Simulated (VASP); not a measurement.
# BiPd (P6_3/mmc) in VASP: further runs

The runs below take BiPd through single point, with r2SCAN.

Everything below comes from runs of VASP 6.6.1. Logs are shortened: lines on timing, memory, paths and dates and some standing lists are left out, and cuts for length are marked.

## (1) The cell of the first run

Symmetry: P6_3/mmc, No. 194, hexagonal system. The conventional cell has a = 4.202 Å, b = 4.202 Å, c = 5.652 Å, α = 90.00°, β = 90.00°, γ = 120.00°. Within 3.8 Å of Bi (site symmetry -6m2) lie 6 Pd at 2.81 Å and 6 Bi at 3.72 Å. Pd (site symmetry -3m) has 6 Bi at 2.81 Å and 2 Pd at 2.83 Å within 3.7 Å.

## (2) Single point, r2SCAN

POSCAR

```
BiPd
1.0
    4.2016098828      0.0000000000      0.0000000000
   -2.1008049414      3.6387034203      0.0000000000
    0.0000000000      0.0000000000      5.6518109299
Bi Pd
2 2
Direct
    0.3333333333      0.6666666667      0.2500000000
    0.6666666667      0.3333333333      0.7500000000
    0.0000000000      0.0000000000      0.0000000000
    0.0000000000      0.0000000000      0.5000000000
```

INCAR.step1

```
SYSTEM = BiPd
PREC = Accurate
ENCUT = 520
ISMEAR = -1
SIGMA = 0.15
LREAL = .FALSE.
LASPH = .TRUE.
NELM = 100
NBANDS = 33
GGA = PE
ALGO = Normal
EDIFF = 1E-4
LWAVE = .TRUE.
LCHARG = .FALSE.
```

INCAR.step2

```
SYSTEM = BiPd
PREC = Accurate
ENCUT = 520
EDIFF = 1E-6
ISMEAR = -1
SIGMA = 0.15
LREAL = .FALSE.
LASPH = .TRUE.
NELM = 100
ALGO = Normal
ISIF = 2
LWAVE = .FALSE.
LCHARG = .FALSE.
METAGGA = R2SCAN
LMIXTAU = .TRUE.
NBANDS = 33
ISTART = 1
```

KPOINTS

```
Automatic mesh
0
G
  6 6 4
  0 0 0
```

Potentials or basis: VASP PAW PBE potentials, release 64 (Bi_d, Pd).

The run is started by

```sh
cat potpaw_PBE.64/Bi_d/POTCAR potpaw_PBE.64/Pd/POTCAR > POTCAR
cp INCAR.step1 INCAR
mpirun -np 1 vasp_std > vasp.out
cp INCAR.step2 INCAR
mpirun -np 1 vasp_std > vasp.out
```

OUTCAR:

```text
SYSTEM = BiPd
   PREC = Accurate
   ENCUT = 520
   EDIFF = 1E-6
   ISMEAR = -1
   LREAL = .FALSE.
   LASPH = .TRUE.
   NELM = 100
   ISIF = 2
   METAGGA = R2SCAN
   ISTART = 1

 ion  position               nearest neighbor table
   1  0.333  0.667  0.250-   3 2.81   4 2.81   3 2.81   4 2.81   3 2.81   4 2.81   2 3.72   2 3.72
                             2 3.72   2 3.72   2 3.72   2 3.72
   2  0.667  0.333  0.750-   3 2.81   4 2.81   3 2.81   4 2.81   3 2.81   4 2.81   1 3.72   1 3.72
                             1 3.72   1 3.72   1 3.72   1 3.72
   3  0.000  0.000  0.000-   1 2.81   2 2.81   2 2.81   1 2.81   2 2.81   1 2.81   4 2.83   4 2.83

   4  0.000  0.000  0.500-   1 2.81   2 2.81   2 2.81   1 2.81   2 2.81   1 2.81   3 2.83   3 2.83

  LATTYP: Found a hexagonal cell.
 ALAT       =     4.2016098828
 C/A-ratio  =     1.3451536643

  Lattice vectors:

 A1 = (   4.2016098828,   0.0000000000,   0.0000000000)
 A2 = (  -2.1008049414,   3.6387034203,   0.0000000000)
 A3 = (   0.0000000000,   0.0000000000,   5.6518109299)

Analysis of symmetry for initial positions (statically):
=====================================================================
 Subroutine PRICEL returns:
 Original cell was already a primitive cell.

 Routine SETGRP: Setting up the symmetry group for a
 hexagonal supercell.

 Subroutine GETGRP returns: Found 24 space group operations
 (whereof 12 operations were pure point group operations)
 out of a pool of 24 trial point group operations.

The static configuration has the point symmetry D_3d.
 The point group associated with its full space group is D_6h.

Analysis of symmetry for dynamics (positions and initial velocities):
=====================================================================
 Subroutine PRICEL returns:
 Original cell was already a primitive cell.

 Routine SETGRP: Setting up the symmetry group for a
 hexagonal supercell.

 Subroutine GETGRP returns: Found 24 space group operations
 (whereof 12 operations were pure point group operations)
 out of a pool of 24 trial point group operations.

The dynamic configuration has the point symmetry D_3d.
 The point group associated with its full space group is D_6h.

 Subroutine INISYM returns: Found 24 space group operations
 (whereof 12 operations are pure point group operations),
 and found     1 'primitive' translations

----------------------------------------------------------------------------------------

                                     Primitive cell

  volume of cell :      86.4072

  direct lattice vectors                    reciprocal lattice vectors
     4.201609883  0.000000000  0.000000000     0.238004010  0.137411584  0.000000000
    -2.100804941  3.638703420  0.000000000     0.000000000  0.274823168  0.000000000
     0.000000000  0.000000000  5.651810930     0.000000000  0.000000000  0.176934440

  length of vectors
     4.201609883  4.201612070  5.651810930     0.274823311  0.274823168  0.176934440

  position of ions in fractional coordinates (direct lattice)
     0.333333333  0.666666667  0.250000000
     0.666666667  0.333333333  0.750000000
     0.000000000  0.000000000  0.000000000
     0.000000000  0.000000000  0.500000000

  ion indices of the primitive-cell ions
   primitive index   ion index
                 1           1
                 2           2
                 3           3
                 4           4

----------------------------------------------------------------------------------------

 KPOINTS: Automatic mesh

Automatic generation of k-mesh.
 Grid dimensions read from file:
 generate k-points for:    6    6    4

 Generating k-lattice:

  Cartesian coordinates                     Fractional coordinates (reciprocal lattice)
     0.039667335  0.022901931  0.000000000     0.166666667  0.000000000  0.000000000
     0.000000000  0.045803861  0.000000000     0.000000000  0.166666667  0.000000000
     0.000000000  0.000000000  0.044233610     0.000000000  0.000000000  0.250000000

  Length of vectors
     0.045803885  0.045803861  0.044233610

  Shift w.r.t. Gamma in fractional coordinates (k-lattice)
     0.000000000  0.000000000  0.000000000

 Subroutine IBZKPT returns following result:
 ===========================================

 Found     21 irreducible k-points:

 Following reciprocal coordinates:
            Coordinates               Weight
  0.000000  0.000000  0.000000      1.000000
  0.166667  0.000000  0.000000      6.000000
  0.333333 -0.000000  0.000000      6.000000
  0.500000 -0.000000  0.000000      3.000000
  0.166667  0.166667  0.000000      6.000000
  0.333333  0.166667  0.000000     12.000000
[... 13 lines left out ...]
  0.333333  0.166667  0.500000     12.000000
  0.333333  0.333333  0.500000      2.000000
   k-points           NKPTS =     21   k-points in BZ     NKDIM =     21   number of bands    NBANDS=     33
   number of dos      NEDOS =    301   number of ions     NIONS =      4
   total plane-waves  NPLWV =  43008
   dimension x,y,z NGX =    32 NGY =   32 NGZ =   42
   dimension x,y,z NGXF=    64 NGYF=   64 NGZF=   84
   ions per type =               2   2
   NGX,Y,Z   is equivalent  to a cutoff of  12.66, 12.66, 12.35 a.u.
   NGXF,Y,Z  is equivalent  to a cutoff of  25.32, 25.32, 24.71 a.u.
 SYSTEM =  BiPd
   PREC   = accura    normal or accurate (medium, high low for compatibility)
   ISTART =      1    job   : 0-new  1-cont  2-samecut
   ICHARG =      0    charge: 1-file 2-atom 10-const
   ISPIN  =      1    spin polarized calculation?
   LNONCOLLINEAR =      F non collinear calculations
   LSORBIT =      F    spin-orbit coupling
   LASPH  =      T    aspherical Exc in radial PAW
   ENCUT  =  520.0 eV  38.22 Ry    6.18 a.u.   7.81  7.81 10.51*2*pi/ulx,y,z
   NELM   =    100;   NELMIN=  2; NELMDL=  0     # of ELM steps
   EDIFF  = 0.1E-05   stopping-criterion for ELM
   LREAL  =      F    real-space projection
   EDIFFG = 0.1E-04   stopping-criterion for IOM
   NSW    =      0    number of steps for IOM
   IBRION =     -1    ionic relax: 0-MD 1-quasi-New 2-CG
   NFREE  =      0    steps in history (QN), initial steepest desc. (CG)
   ISIF   =      2    stress and relaxation
   ISYM   =      2    0-nonsym 1-usesym 2-fastsym
   POTIM  = 0.5000    time-step for ionic-motion
   TEBEG  =    0.0;   TEEND  =   0.0 temperature during run
   PSTRESS=    0.0 pullay stress
   NELECT =      50.0000    total number of electrons
   NUPDOWN=      -1.0000    fix difference up-down
   EMIN   =  10.00;   EMAX   =-10.00  energy-range for DOS
   EFERMI =   0.00;   METHOD = LEGACY
   ISMEAR =    -1;   SIGMA  =   0.15  broadening in eV -4-tet -1-fermi 0-gaus
   EFERMI_NEDOS =   21; number of points for ismear=-14 and -15
   IALGO  =     38    algorithm
   IMIX   =      4    mixing-type and parameters
     AMIX     =   0.40;   BMIX     =  1.00
     AMIX_MAG =   1.60;   BMIX_MAG =  1.00
  volume/ion in A,a.u.               =      21.60       145.78
  Fermi-wavevector in a.u.,A,eV,Ry     =   1.364211  2.577985 25.321411  1.861071
  Thomas-Fermi vector in A             =   2.490546
   LORBIT       =      0    0 simple, 1 ext, 2 COOP (PROOUT), +10 PAW based schemes
   METAGGA = R2SCAN    functional components
   LHFCALC =     F    Hartree Fock is set to
   AEXX    =    0.0000 exact exchange contribution
   IVDW    =     0    specifies the selected vdW correction
   LEPSILON=     F    determine dielectric tensor
   LRPA    =     F    only Hartree local field effects (RPA)
 non-spin polarized calculation
  energy-cutoff  :      520.00
  volume of cell :       86.41
 maximum number of plane-waves:      2362
 NGX is ok and might be reduce to    32
   NGX = 15   NGY = 15   NGZ = 21

 number of electron      49.9999990 magnetization

 Free energy of the ion-electron system (eV)
  ---------------------------------------------------
  ext. energy  EPLUGINS =         0.00000000
  ---------------------------------------------------
  free energy    TOTEN  =      -164.08625795 eV

  energy without entropy =     -163.94723081  energy(sigma->0) =     -164.01674438

 E-fermi :   9.2251     XC(G=0): -12.3298

 val. band max:        9.1664652942   @ k =   0.5000  -0.0000   0.2500
 cond. band min:       9.2283379504   @ k =   0.1667   0.1667   0.2500
 fundamental gap:      0.0618726562
 Fermi energy:         9.2250720992

 k-point     1 :       0.0000    0.0000    0.0000
  band No.  band energies     occupation
      1     -14.3673      2.00000
      2     -14.3673      2.00000
      3     -14.3177      2.00000
      4     -14.3177      2.00000
      5     -14.3123      2.00000
      6     -14.3076      2.00000
[... 25 lines left out ...]
     32      15.9906      0.00000
     33      18.0588      0.00000

 k-point     2 :       0.1667    0.0000    0.0000
  band No.  band energies     occupation
      1     -14.3668      2.00000
      2     -14.3603      2.00000
      3     -14.3267      2.00000
      4     -14.3156      2.00000
      5     -14.3104      2.00000
      6     -14.3017      2.00000
[... 25 lines left out ...]
     32      16.4353      0.00000
     33      17.0611      0.00000

 k-point     3 :       0.3333   -0.0000    0.0000
  band No.  band energies     occupation
      1     -14.3657      2.00000
      2     -14.3556      2.00000
      3     -14.3412      2.00000
      4     -14.3113      2.00000
      5     -14.2958      2.00000
      6     -14.2957      2.00000
[... 25 lines left out ...]
     32      16.1585      0.00000
     33      18.2966      0.00000

 k-point     4 :       0.5000   -0.0000    0.0000
  band No.  band energies     occupation
      1     -14.3652      2.00000
      2     -14.3603      2.00000
      3     -14.3484      2.00000
      4     -14.3055      2.00000
      5     -14.2944      2.00000
      6     -14.2883      2.00000
[... 25 lines left out ...]
     32      15.7846      0.00000
     33      20.9024      0.00000

 k-point     5 :       0.1667    0.1667    0.0000
  band No.  band energies     occupation
      1     -14.3715      2.00000
      2     -14.3481      2.00000
      3     -14.3264      2.00000
      4     -14.3254      2.00000
      5     -14.3012      2.00000
      6     -14.2988      2.00000
[... 496 lines left out ...]
 k-point    19 :       0.1667    0.1667    0.5000
  band No.  band energies     occupation
      1     -14.3486      2.00000
      2     -14.3486      2.00000
      3     -14.3319      2.00000
      4     -14.3319      2.00000
      5     -14.3041      2.00000
      6     -14.3041      2.00000
[... 25 lines left out ...]
     32      16.4462      0.00000
     33      18.4486      0.00000

 k-point    20 :       0.3333    0.1667    0.5000
  band No.  band energies     occupation
      1     -14.3466      2.00000
      2     -14.3466      2.00000
      3     -14.3280      2.00000
      4     -14.3280      2.00000
      5     -14.3073      2.00000
      6     -14.3073      2.00000
[... 25 lines left out ...]
     32      17.4392      0.00000
     33      18.5999      0.00000

 k-point    21 :       0.3333    0.3333    0.5000
  band No.  band energies     occupation
      1     -14.3444      2.00000
      2     -14.3444      2.00000
      3     -14.3254      2.00000
      4     -14.3254      2.00000
      5     -14.2980      2.00000
      6     -14.2980      2.00000
[... 25 lines left out ...]
     32      16.9971      0.00000
     33      18.9109      0.00000

------------------------ aborting loop because EDIFF is reached ----------------------------------------

  FORCE on cell =-STRESS in cart. coord.  units (eV):
  Direction    XX          YY          ZZ          XY          YZ          ZX
  --------------------------------------------------------------------------------------
  -------------------------------------------------------------------------------------
  Total        3.1776943      3.1776987      3.0462991     -0.0000000      0.0000000     -0.0000000
  in kB       58.9213506     58.9214323     56.4849984     -0.0000000      0.0000000     -0.0000000
  external PRESSURE =      58.1092604 kB  Pullay stress =       0.0000000 kB

 VOLUME and BASIS-vectors are now :
 -----------------------------------------------------------------------------
  energy-cutoff  :      520.00
  volume of cell :       86.41
      direct lattice vectors                 reciprocal lattice vectors
     4.201609883  0.000000000  0.000000000     0.238004010  0.137411584  0.000000000
    -2.100804941  3.638703420  0.000000000     0.000000000  0.274823168  0.000000000
     0.000000000  0.000000000  5.651810930     0.000000000  0.000000000  0.176934440

 POSITION                                       TOTAL-FORCE (eV/Angst)
 -----------------------------------------------------------------------------------
     -0.00000      2.42580      1.41295        -0.000000     -0.000000     -0.000000
      2.10080      1.21290      4.23886        -0.000000      0.000000     -0.000000
      0.00000      0.00000      0.00000         0.000000     -0.000000      0.000000
      0.00000      0.00000      2.82591         0.000000     -0.000000      0.000000
 -----------------------------------------------------------------------------------
    total drift:                               -0.000000      0.000000      0.000000

  FREE ENERGIE OF THE ION-ELECTRON SYSTEM (eV)
  ---------------------------------------------------
  free  energy   TOTEN  =      -164.0862579464 eV

  energy  without entropy=     -163.9472308092  energy(sigma->0) =     -164.01674438
```

Wall time 1.7 min (1 thread of Intel Xeon 6975P-C (Granite Rapids), shared host); peak memory 0.23 GiB.

Results:

```
Free energy            : -164.0863 eV
Pressure               : 5.8 GPa
Band gap on the k mesh : zero (bands 25 and 26 overlap by 4.27 eV)
```

Stress tensor (GPa, compression positive):
```
5.89 0.00 0.00
0.00 5.89 0.00
0.00 0.00 5.65
```

Levels at points of the mesh, in eV from the Fermi level:
| k point | band 23 | band 24 | band 25 | band 26 | band 27 | band 28 |
| --- | --- | --- | --- | --- | --- | --- |
| (0.00, 0.00, 0.00) | 0.01 | 0.95 | 0.95 | 3.28 | 3.37 | 3.39 |
| (0.50, 0.00, 0.00) | -2.19 | -2.17 | -2.16 | -1.24 | 1.85 | 4.44 |
| (0.00, 0.00, 0.50) | -0.73 | -0.73 | 2.57 | 2.57 | 2.57 | 2.57 |
| (0.50, 0.00, 0.50) | -2.61 | -2.61 | 0.76 | 0.76 | 1.76 | 1.76 |

Caveat: the cell stands under pressure; the PAW data sets were made with another functional, which shifts forces and pressure a little; spin-orbit coupling is left out, which moves the levels of the heavy elements.

## (3) Single point, r2SCAN

This run uses another cell than the first one, of 22.04 Å³/atom.

POSCAR

```
BiPd
1.0
    4.2300000000      0.0000000000      0.0000000000
   -2.1150000000      3.6632900000      0.0000000000
    0.0000000000      0.0000000000      5.6900000000
Bi Pd
2 2
Direct
    0.3333333333      0.6666666667      0.2500000000
    0.6666666667      0.3333333333      0.7500000000
    0.0000000000      0.0000000000      0.0000000000
    0.0000000000      0.0000000000      0.5000000000
```

INCAR.step1

```
PREC = Accurate
ENCUT = 520
ISMEAR = -1
SIGMA = 0.15
LREAL = False
LASPH = True
NELM = 60
NBANDS = 33
GGA = PE
ALGO = Normal
EDIFF = 1E-4
LWAVE = True
LCHARG = False
```

INCAR.step2

```
PREC = Accurate
ENCUT = 520
EDIFF = 1E-7
ISMEAR = -1
SIGMA = 0.15
LREAL = False
LASPH = True
NELM = 60
ALGO = Normal
ISIF = 2
LWAVE = False
LCHARG = False
METAGGA = R2SCAN
LMIXTAU = True
NBANDS = 33
ISTART = 1
```

KPOINTS

```
Automatic mesh
0
Gamma
  6 6 4
```

Potentials or basis: VASP PAW PBE potentials, release 64 (Bi_d, Pd).

The run is started by

```sh
cat potpaw_PBE.64/Bi_d/POTCAR potpaw_PBE.64/Pd/POTCAR > POTCAR
cp INCAR.step1 INCAR
mpirun -np 1 vasp_std > vasp.out
cp INCAR.step2 INCAR
mpirun -np 1 vasp_std > vasp.out
```

Wall time 2.3 min (1 thread of Intel Xeon 6975P-C (Granite Rapids), shared host); peak memory 0.23 GiB.

The run converged. Its results:

- Free energy: -164.1374 eV
- Pressure: 3.4 GPa
- Band gap on the k mesh: zero (bands 25 and 26 overlap by 4.17 eV)

Stress tensor (GPa, compression positive):
```
3.45 0.00 0.00
0.00 3.45 0.00
0.00 0.00 3.17
```

Levels at points of the mesh, in eV from the Fermi level:
```tsv
k point	band 22	band 23	band 24	band 25	band 26	band 27	band 28	band 29
(0.00, 0.00, 0.00)	-2.15	0.01	0.94	0.94	3.22	3.32	3.32	3.37
(0.50, 0.00, 0.00)	-2.27	-2.13	-2.10	-2.09	-1.26	1.81	4.33	4.84
(0.00, 0.00, 0.50)	-3.04	-0.75	-0.75	2.52	2.52	2.52	2.52	5.64
(0.50, 0.00, 0.50)	-2.85	-2.53	-2.53	0.76	0.76	1.70	1.70	5.09
```

Caveat: the cell stands under pressure; the PAW data sets were made with another functional, which shifts forces and pressure a little; spin-orbit coupling is left out, which moves the levels of the heavy elements.

## (4) Single point, r2SCAN

This run uses another cell than the first one, of 22.48 Å³/atom.

POSCAR

```
BiPd
1.0
    4.2580140614      0.0000000000      0.0000000000
   -2.1290070307      3.6875509057      0.0000000000
    0.0000000000      0.0000000000      5.7276832174
Bi Pd
2 2
Direct
    0.3333333333      0.6666666667      0.2500000000
    0.6666666667      0.3333333333      0.7500000000
    0.0000000000      0.0000000000      0.0000000000
    0.0000000000      0.0000000000      0.5000000000
```

INCAR.step1

```
PREC = Accurate ; ENCUT = 520
ISMEAR = -1 ; SIGMA = 0.15
LREAL = F ; LASPH = T
NELM = 80 ; NBANDS = 33
GGA = PE ; ALGO = Normal
EDIFF = 1E-4 ; LWAVE = T
LCHARG = F
```

INCAR.step2

```
PREC = Accurate ; ENCUT = 520
EDIFF = 1E-7 ; ISMEAR = -1
SIGMA = 0.15 ; LREAL = F
LASPH = T ; NELM = 80
ALGO = Normal ; ISIF = 2
LWAVE = F ; LCHARG = F
METAGGA = R2SCAN ; LMIXTAU = T
NBANDS = 33 ; ISTART = 1
```

KPOINTS

```
regular mesh
0
Gamma
  6 6 4
```

The run is started by

```sh
cat potpaw_PBE.64/Bi_d/POTCAR potpaw_PBE.64/Pd/POTCAR > POTCAR
cp INCAR.step1 INCAR
mpirun -np 1 vasp_std > vasp.out
cp INCAR.step2 INCAR
mpirun -np 1 vasp_std > vasp.out
```

Wall time 2.5 min (1 thread of Intel Xeon 6975P-C (Granite Rapids), shared host); peak memory 0.25 GiB.

The run converged. Its results:

```
Free energy            : -164.1630 eV
Pressure               : 1.2 GPa
Band gap on the k mesh : zero (bands 25 and 26 overlap by 4.07 eV)
```

Stress tensor (GPa, compression positive):
```
1.26 0.00 0.00
0.00 1.26 0.00
0.00 0.00 0.97
```

Levels at points of the mesh, in eV from the Fermi level:
| k point | band 22 | band 23 | band 24 | band 25 | band 26 | band 27 | band 28 | band 29 |
| --- | --- | --- | --- | --- | --- | --- | --- | --- |
| (0.00, 0.00, 0.00) | -2.09 | 0.01 | 0.93 | 0.93 | 3.15 | 3.25 | 3.25 | 3.37 |
| (0.50, 0.00, 0.00) | -2.20 | -2.07 | -2.04 | -2.03 | -1.27 | 1.78 | 4.23 | 4.81 |
| (0.00, 0.00, 0.50) | -2.94 | -0.76 | -0.76 | 2.47 | 2.47 | 2.47 | 2.47 | 5.57 |
| (0.50, 0.00, 0.50) | -2.77 | -2.46 | -2.46 | 0.76 | 0.76 | 1.65 | 1.65 | 5.03 |

Caveat: the PAW data sets were made with another functional, which shifts forces and pressure a little; spin-orbit coupling is left out, which moves the levels of the heavy elements.

## (5) The runs side by side

```tsv
cell	gap on the mesh (eV)	pressure (GPa)
a = 4.202, b = 4.202, c = 5.652 Å, angles 90.0, 90.0, 120.0°, 4 atoms	none	5.8
a = 4.230, b = 4.230, c = 5.690 Å, angles 90.0, 90.0, 120.0°, 4 atoms	none	3.4
a = 4.258, b = 4.258, c = 5.728 Å, angles 90.0, 90.0, 120.0°, 4 atoms	none	1.2
```

Alike in all rows: task single point; level r2SCAN; potentials or basis VASP PAW PBE potentials, release 64 (Bi_d, Pd); no spin polarisation; k mesh 6 × 6 × 4; cutoff (eV) 520; smearing fermi-dirac 0.15 eV.

Caveats: the PAW data sets were made with another functional, which shifts forces and pressure a little; spin-orbit coupling is left out, which moves the levels of the heavy elements; the cell stands under pressure (at least some runs).

Absolute energies hang on the potentials; compare differences alone.
